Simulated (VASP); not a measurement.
# TiGeSb (qha) (P4/nmm) in VASP: single point with PBEsol

Aim: the single point of TiGeSb (qha) with PBEsol.

Program: VASP 6.6.1. These are calculated values, not measurements. Logs are shortened: lines on timing, memory, paths and dates and some standing lists are left out, and cuts for length are marked.

### 1 The cell of the first run

It takes space group P4/nmm (No. 129, tetragonal). The conventional cell has a = 3.676 Å, b = 3.676 Å, c = 8.149 Å, α = 90.00°, β = 90.00°, γ = 90.00°. Around Ti (site symmetry 4mm) lie 4 Ge at 2.73 Å and 5 Sb at 2.83 to 3.01 Å. Ge (site symmetry -4m2) is surrounded by 4 Ge at 2.60 Å and 4 Ti at 2.73 Å. Sb (site symmetry 4mm) is surrounded by 5 Ti at 2.83 to 3.01 Å and 4 Sb at 3.22 Å.

### 2 Single point, PBEsol (cell and atoms relaxed tightly for response)

Input file INCAR:

```
PREC = Accurate
ENCUT = 520
EDIFF = 1E-7
ISMEAR = -1
SIGMA = 0.15
LREAL = F
LASPH = T
NELM = 100
ALGO = Fast
ISIF = 2
LWAVE = F
LCHARG = F
GGA = PS
NBANDS = 40
```

Input file KPOINTS:

```
regular mesh
0
Gamma
  10 10 6
```

Input file POSCAR:

```
TiGeSb
1.0
    3.6764967827      0.0000000000      0.0000000000
    0.0000000000      3.6764967827      0.0000000000
    0.0000000000      0.0000000000      8.1488909284
Ti Ge Sb
2 2 2
Direct
    0.5000000000      0.0000000000      0.2473677769
    0.0000000000      0.5000000000      0.7526322231
    0.0000000000      0.0000000000      0.0000000000
    0.5000000000      0.5000000000      0.0000000000
    0.5000000000      0.0000000000      0.6161974895
    0.0000000000      0.5000000000      0.3838025105
```

Potentials or basis: VASP PAW PBE potentials, release 64 (Ti_sv, Ge_d, Sb).

Started as:

```console
$ cat potpaw_PBE.64/Ti_sv/POTCAR potpaw_PBE.64/Ge_d/POTCAR potpaw_PBE.64/Sb/POTCAR > POTCAR
$ mpirun -np 1 vasp_std > vasp.out
```

OUTCAR:

```text
PREC = Accurate
   ENCUT = 520
   EDIFF = 1E-7
   ISMEAR = -1
   LREAL = F
   LASPH = T
   NELM = 100
   ISIF = 2
   GGA = PS

 ion  position               nearest neighbor table
   1  0.500  0.000  0.247-   3 2.73   4 2.73   4 2.73   3 2.73   6 2.83   6 2.83   6 2.83   6 2.83
                             5 3.01
   2  0.000  0.500  0.753-   3 2.73   4 2.73   3 2.73   4 2.73   5 2.83   5 2.83   5 2.83   5 2.83
                             6 3.01
   3  0.000  0.000  0.000-   4 2.60   4 2.60   4 2.60   4 2.60   2 2.73   1 2.73   1 2.73   2 2.73

   4  0.500  0.500  0.000-   3 2.60   3 2.60   3 2.60   3 2.60   2 2.73   2 2.73   1 2.73   1 2.73

   5  0.500  0.000  0.616-   2 2.83   2 2.83   2 2.83   2 2.83   1 3.01   6 3.22   6 3.22   6 3.22
                             6 3.22
   6  0.000  0.500  0.384-   1 2.83   1 2.83   1 2.83   1 2.83   2 3.01   5 3.22   5 3.22   5 3.22
                             5 3.22

  LATTYP: Found a simple tetragonal cell.
 ALAT       =     3.6764967827
 C/A-ratio  =     2.2164825403

  Lattice vectors:

 A1 = (   3.6764967827,   0.0000000000,   0.0000000000)
 A2 = (   0.0000000000,   3.6764967827,   0.0000000000)
 A3 = (   0.0000000000,   0.0000000000,   8.1488909284)

Analysis of symmetry for initial positions (statically):
=====================================================================
 Subroutine PRICEL returns:
 Original cell was already a primitive cell.

 Routine SETGRP: Setting up the symmetry group for a
 simple tetragonal supercell.

 Subroutine GETGRP returns: Found 16 space group operations
 (whereof  8 operations were pure point group operations)
 out of a pool of 16 trial point group operations.

The static configuration has the point symmetry D_2d.
 The point group associated with its full space group is D_4h.

Analysis of symmetry for dynamics (positions and initial velocities):
=====================================================================
 Subroutine PRICEL returns:
 Original cell was already a primitive cell.

 Routine SETGRP: Setting up the symmetry group for a
 simple tetragonal supercell.

 Subroutine GETGRP returns: Found 16 space group operations
 (whereof  8 operations were pure point group operations)
 out of a pool of 16 trial point group operations.

The dynamic configuration has the point symmetry D_2d.
 The point group associated with its full space group is D_4h.

 Subroutine INISYM returns: Found 16 space group operations
 (whereof  8 operations are pure point group operations),
 and found     1 'primitive' translations

----------------------------------------------------------------------------------------

                                     Primitive cell

  volume of cell :     110.1455

  direct lattice vectors                    reciprocal lattice vectors
     3.676496783  0.000000000  0.000000000     0.271998062  0.000000000  0.000000000
     0.000000000  3.676496783  0.000000000     0.000000000  0.271998062  0.000000000
     0.000000000  0.000000000  8.148890928     0.000000000  0.000000000  0.122716086

  length of vectors
     3.676496783  3.676496783  8.148890928     0.271998062  0.271998062  0.122716086

  position of ions in fractional coordinates (direct lattice)
     0.500000000  0.000000000  0.247367777
     0.000000000  0.500000000  0.752632223
     0.000000000  0.000000000  0.000000000
     0.500000000  0.500000000  0.000000000
     0.500000000  0.000000000  0.616197490
     0.000000000  0.500000000  0.383802510

  ion indices of the primitive-cell ions
   primitive index   ion index
                 1           1
                 2           2
                 3           3
                 4           4
                 5           5
                 6           6

----------------------------------------------------------------------------------------

 KPOINTS: regular mesh

Automatic generation of k-mesh.
 Grid dimensions read from file:
 generate k-points for:   10   10    6

 Generating k-lattice:

  Cartesian coordinates                     Fractional coordinates (reciprocal lattice)
     0.027199806  0.000000000  0.000000000     0.100000000  0.000000000  0.000000000
     0.000000000  0.027199806  0.000000000     0.000000000  0.100000000  0.000000000
     0.000000000  0.000000000  0.020452681     0.000000000  0.000000000  0.166666667

  Length of vectors
     0.027199806  0.027199806  0.020452681

  Shift w.r.t. Gamma in fractional coordinates (k-lattice)
     0.000000000  0.000000000  0.000000000

 Subroutine IBZKPT returns following result:
 ===========================================

 Found     84 irreducible k-points:

 Following reciprocal coordinates:
            Coordinates               Weight
  0.000000  0.000000  0.000000      1.000000
  0.100000  0.000000  0.000000      4.000000
  0.200000  0.000000  0.000000      4.000000
  0.300000  0.000000  0.000000      4.000000
  0.400000  0.000000  0.000000      4.000000
  0.500000  0.000000  0.000000      2.000000
[... 16 lines left out ...]
  0.100000  0.000000  0.166667      8.000000
  0.200000  0.000000  0.166667      8.000000
 [... further k-points ...]
   k-points           NKPTS =     84   k-points in BZ     NKDIM =     84   number of bands    NBANDS=     40
   number of dos      NEDOS =    301   number of ions     NIONS =      6
   total plane-waves  NPLWV =  50176
   dimension x,y,z NGX =    28 NGY =   28 NGZ =   64
   dimension x,y,z NGXF=    56 NGYF=   56 NGZF=  128
   ions per type =               2   2   2
   NGX,Y,Z   is equivalent  to a cutoff of  12.66, 12.66, 13.06 a.u.
   NGXF,Y,Z  is equivalent  to a cutoff of  25.32, 25.32, 26.11 a.u.
 SYSTEM =  unknown system
   PREC   = accura    normal or accurate (medium, high low for compatibility)
   ISTART =      0    job   : 0-new  1-cont  2-samecut
   ICHARG =      2    charge: 1-file 2-atom 10-const
   ISPIN  =      1    spin polarized calculation?
   LNONCOLLINEAR =      F non collinear calculations
   LSORBIT =      F    spin-orbit coupling
   LASPH  =      T    aspherical Exc in radial PAW
   ENCUT  =  520.0 eV  38.22 Ry    6.18 a.u.   6.84  6.84 15.15*2*pi/ulx,y,z
   NELM   =    100;   NELMIN=  2; NELMDL= -5     # of ELM steps
   EDIFF  = 0.1E-06   stopping-criterion for ELM
   LREAL  =      F    real-space projection
   EDIFFG = 0.1E-05   stopping-criterion for IOM
   NSW    =      0    number of steps for IOM
   IBRION =     -1    ionic relax: 0-MD 1-quasi-New 2-CG
   NFREE  =      0    steps in history (QN), initial steepest desc. (CG)
   ISIF   =      2    stress and relaxation
   ISYM   =      2    0-nonsym 1-usesym 2-fastsym
   POTIM  = 0.5000    time-step for ionic-motion
   TEBEG  =    0.0;   TEEND  =   0.0 temperature during run
   PSTRESS=    0.0 pullay stress
   NELECT =      62.0000    total number of electrons
   NUPDOWN=      -1.0000    fix difference up-down
   EMIN   =  10.00;   EMAX   =-10.00  energy-range for DOS
   EFERMI =   0.00;   METHOD = LEGACY
   ISMEAR =    -1;   SIGMA  =   0.15  broadening in eV -4-tet -1-fermi 0-gaus
   EFERMI_NEDOS =   21; number of points for ismear=-14 and -15
   IALGO  =     68    algorithm
   IMIX   =      4    mixing-type and parameters
     AMIX     =   0.40;   BMIX     =  1.00
     AMIX_MAG =   1.60;   BMIX_MAG =  1.00
  volume/ion in A,a.u.               =      18.36       123.88
  Fermi-wavevector in a.u.,A,eV,Ry     =   1.351709  2.554359 24.859427  1.827116
  Thomas-Fermi vector in A             =   2.479108
   LORBIT       =      0    0 simple, 1 ext, 2 COOP (PROOUT), +10 PAW based schemes
   GGA     = PS    functional components
   LHFCALC =     F    Hartree Fock is set to
   AEXX    =    0.0000 exact exchange contribution
   IVDW    =     0    specifies the selected vdW correction
   LEPSILON=     F    determine dielectric tensor
   LRPA    =     F    only Hartree local field effects (RPA)
 non-spin polarized calculation
 RMM-DIIS sequential band-by-band and
  energy-cutoff  :      520.00
  volume of cell :      110.15
 maximum number of plane-waves:      2996
 NGX is ok and might be reduce to    28
   NGX = 13   NGY = 13   NGZ = 31

 number of electron      62.0000005 magnetization

 Free energy of the ion-electron system (eV)
  ---------------------------------------------------
  ext. energy  EPLUGINS =         0.00000000
  ---------------------------------------------------
  free energy    TOTEN  =       -38.85846250 eV

  energy without entropy =      -38.65479057  energy(sigma->0) =      -38.75662653

 E-fermi :   9.0880     XC(G=0): -11.6467

 val. band max:        9.0868501194   @ k =   0.2000   0.0000   0.1667
 cond. band min:       9.0960013005   @ k =   0.5000   0.0000   0.1667
 fundamental gap:      0.0091511811
 Fermi energy:         9.0880090982

 k-point     1 :       0.0000    0.0000    0.0000
  band No.  band energies     occupation
      1     -47.3931      2.00000
      2     -47.3929      2.00000
      3     -23.7863      2.00000
      4     -23.7801      2.00000
      5     -23.7801      2.00000
      6     -23.7797      2.00000
[... 32 lines left out ...]
     39      12.4996      0.00000
     40      12.7664      0.00000

 k-point     2 :       0.1000    0.0000    0.0000
  band No.  band energies     occupation
      1     -47.3929      2.00000
      2     -47.3927      2.00000
      3     -23.7857      2.00000
      4     -23.7842      2.00000
      5     -23.7837      2.00000
      6     -23.7797      2.00000
[... 32 lines left out ...]
     39      12.5357      0.00000
     40      12.8253      0.00000

 k-point     3 :       0.2000    0.0000    0.0000
  band No.  band energies     occupation
      1     -47.3923      2.00000
      2     -47.3921      2.00000
      3     -23.7947      2.00000
      4     -23.7944      2.00000
      5     -23.7839      2.00000
      6     -23.7784      2.00000
[... 853 lines left out ...]
  band No.  band energies     occupation
      1     -47.3929      2.00000
      2     -47.3927      2.00000
      3     -23.7853      2.00000
      4     -23.7842      2.00000
      5     -23.7836      2.00000
      6     -23.7797      2.00000
[... 32 lines left out ...]
     39      12.6393      0.00000
     40      13.0381      0.00000

 k-point    24 :       0.2000    0.0000    0.1667
  band No.  band energies     occupation
      1     -47.3923      2.00000
      2     -47.3921      2.00000
      3     -23.7947      2.00000
      4     -23.7944      2.00000
      5     -23.7834      2.00000
      6     -23.7784      2.00000
[... 32 lines left out ...]
     39      12.6901      0.00000
     40      13.2362      0.00000

 [... further k-points ...]

------------------------ aborting loop because EDIFF is reached ----------------------------------------

  FORCE on cell =-STRESS in cart. coord.  units (eV):
  Direction    XX          YY          ZZ          XY          YZ          ZX
  --------------------------------------------------------------------------------------
  -------------------------------------------------------------------------------------
  Total        0.0444320      0.0444320      0.0418021      0.0000000      0.0000000     -0.0000000
  in kB        0.6463081      0.6463081      0.6080532      0.0000000      0.0000000     -0.0000000
  external PRESSURE =       0.6335564 kB  Pullay stress =       0.0000000 kB

 VOLUME and BASIS-vectors are now :
 -----------------------------------------------------------------------------
  energy-cutoff  :      520.00
  volume of cell :      110.15
      direct lattice vectors                 reciprocal lattice vectors
     3.676496783  0.000000000  0.000000000     0.271998062  0.000000000  0.000000000
     0.000000000  3.676496783  0.000000000     0.000000000  0.271998062  0.000000000
     0.000000000  0.000000000  8.148890928     0.000000000  0.000000000  0.122716086

 POSITION                                       TOTAL-FORCE (eV/Angst)
 -----------------------------------------------------------------------------------
      1.83825      0.00000      2.01577         0.000000     -0.000000     -0.007416
      0.00000      1.83825      6.13312         0.000000     -0.000000      0.007416
      0.00000      0.00000      0.00000         0.000000      0.000000      0.000000
      1.83825      1.83825      0.00000        -0.000000     -0.000000      0.000000
      1.83825      0.00000      5.02133         0.000000     -0.000000      0.004973
      0.00000      1.83825      3.12756         0.000000      0.000000     -0.004973
 -----------------------------------------------------------------------------------
    total drift:                                0.000000      0.000000      0.000000

  FREE ENERGIE OF THE ION-ELECTRON SYSTEM (eV)
  ---------------------------------------------------
  free  energy   TOTEN  =       -38.8584625009 eV

  energy  without entropy=      -38.6547905666  energy(sigma->0) =      -38.75662653
```

Wall time 21 min (1 thread of Intel Xeon Platinum 8488C (Sapphire Rapids), shared host); peak memory 0.45 GiB.

What came out:

| Quantity | Value |
| --- | --- |
| Free energy | -38.8585 eV |
| Pressure | 0.1 GPa |
| Largest force | 0.007 eV/Å |
| Band gap on the k mesh | none (metal or under the smearing width) |

Forces on the atoms (eV/Å):
```
Ti   0.000  0.000 -0.007
Ti   0.000  0.000  0.007
Ge   0.000  0.000  0.000
Ge   0.000  0.000  0.000
Sb   0.000  0.000  0.005
Sb   0.000  0.000 -0.005
```

Caveat: the PAW data sets were made with another functional, which shifts forces and pressure a little. The run has no spin-orbit coupling, so splittings on Sb are missing.
